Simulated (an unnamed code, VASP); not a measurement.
# TiS2 in two plane-wave programs, part 2 of 2

Wanted: the spread between two codes on one cell, functional and k mesh. Of the first pair: The structure shown is the start of the unnamed-code relaxation below; VASP solves that cell, so the two are compared at the walk's first step.

VASP 6.6.1 and the unnamed code.

So far. Step 3 (VASP: single point, PBE with D3(BJ), start cell, pair 1): The run ends at a pressure of -4.68 GPa, with forces up to 0.97 eV/Å. Step 6 (VASP: single point, PBE with D3(BJ), cell relaxed in …): The run ends at a pressure of 0.40 GPa, with forces up to 0.0022 eV/Å.

## Step 7: Comparison

What differs besides the data sets and the points named for the pairs above, as far as they apply: the cutoff is 420 eV in the unnamed code and 500 eV in VASP; the unnamed code's pressure holds a Pulay correction, VASP's none. Total energies have different zeros and are not compared.

Compared:

| quantity | unnamed code | VASP | difference |
| --- | --- | --- | --- |
| pressure (GPa) | 0.42 | 0.40 | +0.02 |

The largest component of a force difference here is 2 meV/Å.

## Step 8: unnamed code: relaxation, PBE with D3(BJ)

The two programs are compared at the cell with which this relaxation starts, whose forces are those of its first step. The cell compared in this pair holds 55.10 Å³, against 53.48 Å³ for the pair before.

The structure compared here is the start of the unnamed-code relaxation; VASP solves that cell, so the two are compared at the walk's first step.

File input.yaml:

```yaml
crystal:
  lattice:
    - [3.3828141286, 0.0, 0.0]
    - [-1.6914070643, 2.9296029717, 0.0]
    - [0.0, 0.0, 5.5597219097]
  atoms:
    - { symbol: S, position: [0.3333333333, 0.6666666667, 0.2585193896] }
    - { symbol: S, position: [0.6666666667, 0.3333333333, 0.7414806104] }
    - { symbol: Ti, position: [0.0, 0.0, 0.0] }
kpoints:
  mp_grid: { grid: [15, 15, 8] }
hamiltonian:
  xc: pbe
  dispersion: d3bj
  pseudopotentials: { kind: paw, paw: { folder: soft_1 } }
scf:
  occupations: { method: methfessel_paxton, width: 0.2 }
output:
  forces: true
  stress: true
  eigenvalues: true
relax:
  adjacent_minimum: "off"
  f_tol: 0.001
  max_steps: 60
  cell: { stress_tol: 0.01, fix: [volume] }
```

Command:

```bash
dft run input.yaml --threads 4 --pin off --max-ram 10240MiB --backend cpu --events-out ev --progress --plain --runs-dir out
```

Numbers of over 12 decimals in the logs are rounded to 6 here.

Log:

```text
[...]
Crystal: 3 atoms, lattice volume = 55.099 Å³
Basis set: ecut = 420 eV, 1099 PW (Γ), exchange–correlation on 48×48×80 points (8 copies of the dense FFT grid, shifted against one another)
Bands: 16, of which v1, the nominal top of the filled ones, is band 12 counted from 1 (11 counted from 0)
Symmetry: 12 space group operations
[...]
k-points: 192 of 1800
[...]
--- Relaxed structure (4 steps of the walk, 4 accepted, 1 SCFs on fresh bases) ---
[...]
cell:  # Å, volume = 55.0985 Å³
    - [3.371954, 0, 4.0321664043698267e-19]
    - [-1.685977, 2.920197, -2.0160832021849035e-19]
    - [6.62694521469672e-19, 0, 5.595594]
  atoms:
    - { symbol: S, position: [0.333333, 0.666667, 0.254883] }
    - { symbol: S, position: [0.666667, 0.333333, 0.745117] }
    - { symbol: Ti, position: [0, 0, 0] }
[key lines of the parts left out:]
SCF converged after 7 iterations
Free energy (F): -4308.839862 eV
Fermi energy:    8.344857 eV
P = ⅓ Tr σ = -0.7047 GPa (-7.047 kbar)
```

It took 11 s on 4 threads of Intel Xeon at 2.70GHz, shared host; peak memory 0.51 GiB.

## Step 9: VASP: single point, PBE with D3(BJ), start cell, pair 3

The same cell, functional, mesh and smearing now go to VASP, with its own data sets.

File INCAR:

```
SYSTEM = TiS2
PREC = Accurate
ENCUT = 400
EDIFF = 1E-06
NELM = 120
ISMEAR = 1
SIGMA = 0.2
LREAL = .FALSE.
ALGO = Normal
GGA = PE
IVDW = 12
NBANDS = 18
LASPH = .TRUE.
LORBIT = 11
LWAVE = .FALSE.
LCHARG = .FALSE.
ISIF = 2
GGA_COMPAT = .FALSE.
KPAR = 2
```

File POSCAR:

```
TiS2
1.0
    3.3828140000      0.0000000000      0.0000000000
   -1.6914070000      2.9296030000      0.0000000000
    0.0000000000      0.0000000000      5.5597220000
S Ti
2 1
Direct
    0.3333333333      0.6666666667      0.2585194008
    0.6666666667      0.3333333333      0.7414805992
    0.0000000000      0.0000000000      0.0000000000
```

File KPOINTS:

```
Automatic mesh
0
Gamma
15 15 8
0 0 0
```

PAW data sets: S and Ti_sv (PBE family, release 64).

Command:

```bash
mpirun -np 2 vasp_std
```

Log:

```text
[... set-up lines as in an earlier step ...]
 entering main loop
       N       E                     dE             d eps       ncg     rms          rms(c)
DAV:   1     0.186526764631E+03    0.18653E+03   -0.10217E+04  6912   0.113E+03
DAV:   2    -0.576660489535E+01   -0.19229E+03   -0.18665E+03  7562   0.319E+02
DAV:   3    -0.229961813493E+02   -0.17230E+02   -0.16884E+02  9570   0.942E+01
DAV:   4    -0.235879260150E+02   -0.59174E+00   -0.59097E+00  9140   0.167E+01
[...]
DAV:  13    -0.198894956842E+02   -0.57584E-04   -0.22619E-04  7772   0.111E-01    0.631E-02
DAV:  14    -0.198894585051E+02    0.37179E-04   -0.14970E-04  9562   0.866E-02    0.105E-02
DAV:  15    -0.198894592008E+02   -0.69569E-06   -0.39745E-06  7616   0.162E-02
   1 F= -.21093322E+02 E0= -.21094097E+02  d E =0.232577E-02
```

Hardware: 2 MPI ranks of Intel Xeon Platinum 8375C at 2.90GHz (Ice Lake), shared host.

Parts of OUTCAR (step 9):

```text
 Edisp (eV)   -1.20386

  Total      -0.75099    -0.75099    -0.71380     0.00000     0.00000     0.00000
  in kB     -21.83773   -21.83773   -20.75624     0.00000     0.00000     0.00000
  external pressure =      -21.48 kB  Pullay stress =        0.00 kB

 POSITION                                       TOTAL-FORCE (eV/Angst)
 -----------------------------------------------------------------------------------
     -0.00000      1.95307      1.43730        -0.000000     -0.000000     -0.207441
      1.69141      0.97653      4.12243        -0.000000      0.000000      0.207441
      0.00000      0.00000      0.00000         0.000000      0.000000      0.000000
 -----------------------------------------------------------------------------------
    total drift:                               -0.000000     -0.000000      0.000000

  FREE ENERGIE OF THE ION-ELECTRON SYSTEM (eV)
  ---------------------------------------------------
  free  energy   TOTEN  =       -21.0933219248 eV

  energy  without entropy=      -21.0956476944  energy(sigma->0) =      -21.09409718

[... 1 part as in an earlier step ...]

[... 2 further parts left out ...]
[key lines of the parts left out:]
E-fermi :   5.9116
```

The run ends at a pressure of -2.15 GPa, with forces up to 0.21 eV/Å.

## Step 10: Side by side

Forces (eV/Å; atoms numbered as in POSCAR):

| atom | unnamed code x, y, z | VASP x, y, z |
| --- | --- | --- |
| S1 | 0.000, 0.000, -0.220 | 0.000, 0.000, -0.207 |
| S2 | 0.000, 0.000, 0.220 | 0.000, 0.000, 0.207 |
| Ti3 | 0.000, 0.000, 0.000 | 0.000, 0.000, 0.000 |

The forces differ by 5.8 meV/Å r.m.s., which is 5.9 % of the r.m.s. force of 0.098 eV/Å (both taken over all components).

## Step 11: Summary of results

```json
{"r.m.s. force difference (single point, PBE with D3(BJ), start cell, pair 1)": "1.2 % of the r.m.s. force", "difference in pressure (single point, PBE with D3(BJ), cell relaxed in part, pair 2)": "0.021 GPa", "r.m.s. force difference (single point, PBE with D3(BJ), start cell, pair 3)": "5.8 meV/Å"}
```

The r.m.s. force difference is 5.8 meV/Å (single point, PBE with D3(BJ), start cell, pair 3), within the 12 meV/Å picked in this series as the mark of a large difference. 1 further pair of this series is not shown here. Such differences can come from data sets, numerical settings and the points named under the comparisons, not from the functional's error against experiment.

[Lines on the potential files, build, host, timing and source positions are cut from VASP's logs without a mark.]

[Logs are printed without paths, hosts, clocks, repeated set-up lines and the standing remarks that a program may print on its own settings, such as how far it seeks lower states.]

[Hosts, paths, dates, database ids (printed as entryN), source tags and the programs' standing remarks are cut or masked in the printed files.]

[VASP runs that did not converge can be left out without a line of their own.]
